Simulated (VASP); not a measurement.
# IrRu (R-3m) in VASP: single point with r2SCAN

Aim: the single point of IrRu with r2SCAN.

All numbers are computed with VASP 6.6.1; they aren't measurements. Logs are shortened: lines on timing, memory, paths and dates and some standing lists are left out, and cuts for length are marked.

## (1) The cell of the first run

The structure is trigonal, space group R-3m (No. 166). The conventional cell has a = 2.696 Å, b = 2.696 Å, c = 13.277 Å, α = 90.00°, β = 90.00°, γ = 120.00°. Within 3.6 Å of Ru (site symmetry -3m) lie 6 Ru at 2.70 Å and 6 Ir at 2.71 Å. Ir (site symmetry -3m) has 6 Ir at 2.70 Å and 6 Ru at 2.71 Å within 3.6 Å.

## (2) Single point, r2SCAN

File POSCAR:

```
IrRu
1.0
    1.3481400000      0.7783500000      4.4257800000
   -1.3481400000      0.7783500000      4.4257800000
    0.0000000000     -1.5567000000      4.4257800000
Ru Ir
1 1
Direct
    0.5000000000      0.5000000000      0.5000000000
    0.0000000000      0.0000000000      0.0000000000
```

File INCAR.step1:

```
SYSTEM = IrRu
ALGO = Normal
EDIFF = 1E-5
ENCUT = 550
GGA = PE
GGA_COMPAT = .FALSE.
ISMEAR = -1
LASPH = .TRUE.
LCHARG = .FALSE.
LREAL = .FALSE.
LWAVE = .TRUE.
NBANDS = 18
NELM = 120
PREC = Accurate
SIGMA = 0.05
```

File INCAR.step2:

```
SYSTEM = IrRu
ALGO = Normal
EDIFF = 1E-6
ENCUT = 550
GGA_COMPAT = .FALSE.
ISIF = 2
ISMEAR = -1
ISTART = 1
LASPH = .TRUE.
LCHARG = .FALSE.
LMIXTAU = .TRUE.
LREAL = .FALSE.
LWAVE = .FALSE.
METAGGA = R2SCAN
NBANDS = 18
NELM = 120
PREC = Accurate
SIGMA = 0.05
```

File KPOINTS:

```
k-points
0
G
  9 9 9
  0 0 0
```

Potentials or basis: VASP PAW PBE potentials, release 64 (Ru_pv, Ir).

Command:

```bash
cat potpaw_PBE.64/Ru_pv/POTCAR potpaw_PBE.64/Ir/POTCAR > POTCAR
cp INCAR.step1 INCAR
mpirun -np 1 vasp_std > vasp.out
cp INCAR.step2 INCAR
mpirun -np 1 vasp_std > vasp.out
```

OUTCAR:

```text
SYSTEM = IrRu
   EDIFF = 1E-6
   ENCUT = 550
   ISIF = 2
   ISMEAR = -1
   ISTART = 1
   LASPH = .TRUE.
   LREAL = .FALSE.
   METAGGA = R2SCAN
   NELM = 120
   PREC = Accurate

 ion  position               nearest neighbor table
   1  0.500  0.500  0.500-   2 2.71   2 2.71   2 2.71   2 2.71   2 2.71   2 2.71
   2  0.000  0.000  0.000-   1 2.71   1 2.71   1 2.71   1 2.71   1 2.71   1 2.71

  LATTYP: Found a trigonal (rhomboedric) cell.
 ALAT       =     4.6915710365
 COS(alpha) =     0.8348554716

  Lattice vectors:

 A1 = (   1.3481400000,   0.7783500000,   4.4257800000)
 A2 = (  -1.3481400000,   0.7783500000,   4.4257800000)
 A3 = (   0.0000000000,  -1.5567000000,   4.4257800000)

Analysis of symmetry for initial positions (statically):
=====================================================================
 Subroutine PRICEL returns:
 Original cell was already a primitive cell.

 Routine SETGRP: Setting up the symmetry group for a
 trigonal (rhombohedral) supercell.

 Subroutine GETGRP returns: Found 12 space group operations
 (whereof 12 operations were pure point group operations)
 out of a pool of 12 trial point group operations.

The static configuration has the point symmetry D_3d.

Analysis of symmetry for dynamics (positions and initial velocities):
=====================================================================
 Subroutine PRICEL returns:
 Original cell was already a primitive cell.

 Routine SETGRP: Setting up the symmetry group for a
 trigonal (rhombohedral) supercell.

 Subroutine GETGRP returns: Found 12 space group operations
 (whereof 12 operations were pure point group operations)
 out of a pool of 12 trial point group operations.

The dynamic configuration has the point symmetry D_3d.

 Subroutine INISYM returns: Found 12 space group operations
 (whereof 12 operations are pure point group operations),
 and found     1 'primitive' translations

----------------------------------------------------------------------------------------

                                     Primitive cell

  volume of cell :      27.8645

  direct lattice vectors                    reciprocal lattice vectors
     1.348140000  0.778350000  4.425780000     0.370881362  0.214128177  0.075316291
    -1.348140000  0.778350000  4.425780000    -0.370881362  0.214128177  0.075316291
     0.000000000 -1.556700000  4.425780000     0.000000000 -0.428256354  0.075316291

  length of vectors
     4.691571036  4.691571036  4.691571538     0.434829168  0.434829168  0.434828758

  position of ions in fractional coordinates (direct lattice)
     0.500000000  0.500000000  0.500000000
     0.000000000  0.000000000  0.000000000

  ion indices of the primitive-cell ions
   primitive index   ion index
                 1           1
                 2           2

----------------------------------------------------------------------------------------

 KPOINTS: k-points

Automatic generation of k-mesh.
 Grid dimensions read from file:
 generate k-points for:    9    9    9

 Generating k-lattice:

  Cartesian coordinates                     Fractional coordinates (reciprocal lattice)
     0.041209040  0.023792020  0.008368477     0.111111111  0.000000000  0.000000000
    -0.041209040  0.023792020  0.008368477     0.000000000  0.111111111  0.000000000
     0.000000000 -0.047584039  0.008368477     0.000000000  0.000000000  0.111111111

  Length of vectors
     0.048314352  0.048314352  0.048314306

  Shift w.r.t. Gamma in fractional coordinates (k-lattice)
     0.000000000  0.000000000  0.000000000

 Subroutine IBZKPT returns following result:
 ===========================================

 Found     85 irreducible k-points:

 Following reciprocal coordinates:
            Coordinates               Weight
  0.000000  0.000000  0.000000      1.000000
  0.111111 -0.000000 -0.000000      6.000000
  0.222222 -0.000000 -0.000000      6.000000
  0.333333  0.000000 -0.000000      6.000000
  0.444444 -0.000000 -0.000000      6.000000
  0.111111  0.111111 -0.000000      6.000000
[... 16 lines left out ...]
 -0.333333  0.333333  0.000000      6.000000
  0.444444  0.444444 -0.000000      6.000000
 [... further k-points ...]
   k-points           NKPTS =     85   k-points in BZ     NKDIM =     85   number of bands    NBANDS=     18
   number of dos      NEDOS =    301   number of ions     NIONS =      2
   total plane-waves  NPLWV =  46656
   dimension x,y,z NGX =    36 NGY =   36 NGZ =   36
   dimension x,y,z NGXF=    72 NGYF=   72 NGZF=   72
   ions per type =               1   1
   NGX,Y,Z   is equivalent  to a cutoff of  12.76, 12.76, 12.76 a.u.
   NGXF,Y,Z  is equivalent  to a cutoff of  25.51, 25.51, 25.51 a.u.
 SYSTEM =  IrRu
   PREC   = accura    normal or accurate (medium, high low for compatibility)
   ISTART =      1    job   : 0-new  1-cont  2-samecut
   ICHARG =      0    charge: 1-file 2-atom 10-const
   ISPIN  =      1    spin polarized calculation?
   LNONCOLLINEAR =      F non collinear calculations
   LSORBIT =      F    spin-orbit coupling
   LASPH  =      T    aspherical Exc in radial PAW
   ENCUT  =  550.0 eV  40.42 Ry    6.36 a.u.   8.97  8.97  8.97*2*pi/ulx,y,z
   NELM   =    120;   NELMIN=  2; NELMDL=  0     # of ELM steps
   EDIFF  = 0.1E-05   stopping-criterion for ELM
   LREAL  =      F    real-space projection
   EDIFFG = 0.1E-04   stopping-criterion for IOM
   NSW    =      0    number of steps for IOM
   IBRION =     -1    ionic relax: 0-MD 1-quasi-New 2-CG
   NFREE  =      0    steps in history (QN), initial steepest desc. (CG)
   ISIF   =      2    stress and relaxation
   ISYM   =      2    0-nonsym 1-usesym 2-fastsym
   POTIM  = 0.5000    time-step for ionic-motion
   TEBEG  =    0.0;   TEEND  =   0.0 temperature during run
   PSTRESS=    0.0 pullay stress
   NELECT =      23.0000    total number of electrons
   NUPDOWN=      -1.0000    fix difference up-down
   EMIN   =  10.00;   EMAX   =-10.00  energy-range for DOS
   EFERMI =   0.00;   METHOD = LEGACY
   ISMEAR =    -1;   SIGMA  =   0.05  broadening in eV -4-tet -1-fermi 0-gaus
   EFERMI_NEDOS =   21; number of points for ismear=-14 and -15
   IALGO  =     38    algorithm
   IMIX   =      4    mixing-type and parameters
     AMIX     =   0.40;   BMIX     =  1.00
     AMIX_MAG =   1.60;   BMIX_MAG =  1.00
  volume/ion in A,a.u.               =      13.93        94.02
  Fermi-wavevector in a.u.,A,eV,Ry     =   1.535679  2.902013 32.086755  2.358310
  Thomas-Fermi vector in A             =   2.642434
   LORBIT       =      0    0 simple, 1 ext, 2 COOP (PROOUT), +10 PAW based schemes
   METAGGA = R2SCAN    functional components
   LHFCALC =     F    Hartree Fock is set to
   AEXX    =    0.0000 exact exchange contribution
   IVDW    =     0    specifies the selected vdW correction
   LEPSILON=     F    determine dielectric tensor
   LRPA    =     F    only Hartree local field effects (RPA)
 non-spin polarized calculation
  energy-cutoff  :      550.00
  volume of cell :       27.86
 maximum number of plane-waves:       829
   NGX = 17   NGY = 17   NGZ = 17

 number of electron      23.0000002 magnetization

 Free energy of the ion-electron system (eV)
  ---------------------------------------------------
  ext. energy  EPLUGINS =         0.00000000
  ---------------------------------------------------
  free energy    TOTEN  =       -77.78560909 eV

  energy without entropy =      -77.76262265  energy(sigma->0) =      -77.77411587

 E-fermi :  11.2570     XC(G=0): -15.3281

 val. band max:       11.2496008739   @ k =  -0.3333   0.2222   0.1111
 cond. band min:      11.2608375400   @ k =  -0.4444   0.2222   0.2222
 fundamental gap:      0.0112366661
 Fermi energy:        11.2569917138

 k-point     1 :       0.0000    0.0000    0.0000
  band No.  band energies     occupation
      1     -33.2685      2.00000
      2     -32.7556      2.00000
      3     -32.7556      2.00000
      4       1.0509      2.00000
      5       4.1405      2.00000
      6       7.5375      2.00000
[... 10 lines left out ...]
     17      20.3565      0.00000
     18      26.3771      0.00000

 k-point     2 :       0.1111   -0.0000   -0.0000
  band No.  band energies     occupation
      1     -33.2562      2.00000
      2     -32.8552      2.00000
      3     -32.7788      2.00000
      4       1.5774      2.00000
      5       4.5563      2.00000
      6       7.1812      2.00000
[... 10 lines left out ...]
     17      20.2647      0.00000
     18      27.2239      0.00000

 k-point     3 :       0.2222   -0.0000   -0.0000
  band No.  band energies     occupation
      1     -33.2247      2.00000
      2     -33.1030      2.00000
      3     -32.8371      2.00000
      4       2.9395      2.00000
      5       5.4510      2.00000
      6       6.6002      2.00000
[... 10 lines left out ...]
     17      20.6766      0.00000
     18      26.9198      0.00000

 k-point     4 :       0.3333    0.0000   -0.0000
  band No.  band energies     occupation
      1     -33.3775      2.00000
      2     -33.1887      2.00000
      3     -32.9028      2.00000
      4       4.1824      2.00000
      5       5.6392      2.00000
      6       6.2659      2.00000
[... 375 lines left out ...]
      4       4.7680      2.00000
      5       4.9997      2.00000
      6       5.6572      2.00000
[... 10 lines left out ...]
     17      19.6333      0.00000
     18      21.5559      0.00000

 k-point    23 :      -0.3333    0.3333    0.0000
  band No.  band energies     occupation
      1     -33.3317      2.00000
      2     -33.3286      2.00000
      3     -33.1422      2.00000
      4       5.3787      2.00000
      5       5.9607      2.00000
      6       6.0738      2.00000
[... 10 lines left out ...]
     17      19.9702      0.00000
     18      22.1666      0.00000

 k-point    24 :       0.4444    0.4444   -0.0000
  band No.  band energies     occupation
      1     -33.5471      2.00000
      2     -33.1569      2.00000
      3     -32.9441      2.00000
      4       3.5579      2.00000
      5       4.1133      2.00000
      6       4.6409      2.00000
[... 10 lines left out ...]
     17      20.5479      0.00000
     18      23.9475      0.00000

 [... further k-points ...]

------------------------ aborting loop because EDIFF is reached ----------------------------------------

  FORCE on cell =-STRESS in cart. coord.  units (eV):
  Direction    XX          YY          ZZ          XY          YZ          ZX
  --------------------------------------------------------------------------------------
  -------------------------------------------------------------------------------------
  Total        0.2697656      0.2697663     -0.2645837      0.0000000      0.0000000      0.0000000
  in kB       15.5112284     15.5112686    -15.2132720      0.0000000      0.0000000      0.0000000
  external PRESSURE =       5.2697417 kB  Pullay stress =       0.0000000 kB

 VOLUME and BASIS-vectors are now :
 -----------------------------------------------------------------------------
  energy-cutoff  :      550.00
  volume of cell :       27.86
      direct lattice vectors                 reciprocal lattice vectors
     1.348140000  0.778350000  4.425780000     0.370881362  0.214128177  0.075316291
    -1.348140000  0.778350000  4.425780000    -0.370881362  0.214128177  0.075316291
     0.000000000 -1.556700000  4.425780000     0.000000000 -0.428256354  0.075316291

 POSITION                                       TOTAL-FORCE (eV/Angst)
 -----------------------------------------------------------------------------------
      0.00000      0.00000      6.63867         0.000000      0.000000     -0.000000
      0.00000      0.00000      0.00000        -0.000000      0.000000      0.000000
 -----------------------------------------------------------------------------------
    total drift:                                0.000000     -0.000000      0.000000

  FREE ENERGIE OF THE ION-ELECTRON SYSTEM (eV)
  ---------------------------------------------------
  free  energy   TOTEN  =       -77.7856090862 eV

  energy  without entropy=      -77.7626226470  energy(sigma->0) =      -77.77411587
```

It took 7.6 min on 1 thread of Intel Xeon 8259CL, shared host; peak memory 0.26 GiB.

What came out:

```yaml
Free_energy: -77.7856 eV
Pressure: 0.5 GPa
Band_gap_on_the_k_mesh: zero (an odd number of electrons rules out a gap without spin polarisation)
```

Caveat: an empty level that is flat over the whole mesh marks a ghost state of the potentials, not a band; the PAW data sets were made with another functional, which shifts forces and pressure a little; spin-orbit coupling is left out, which moves the levels of the heavy elements.
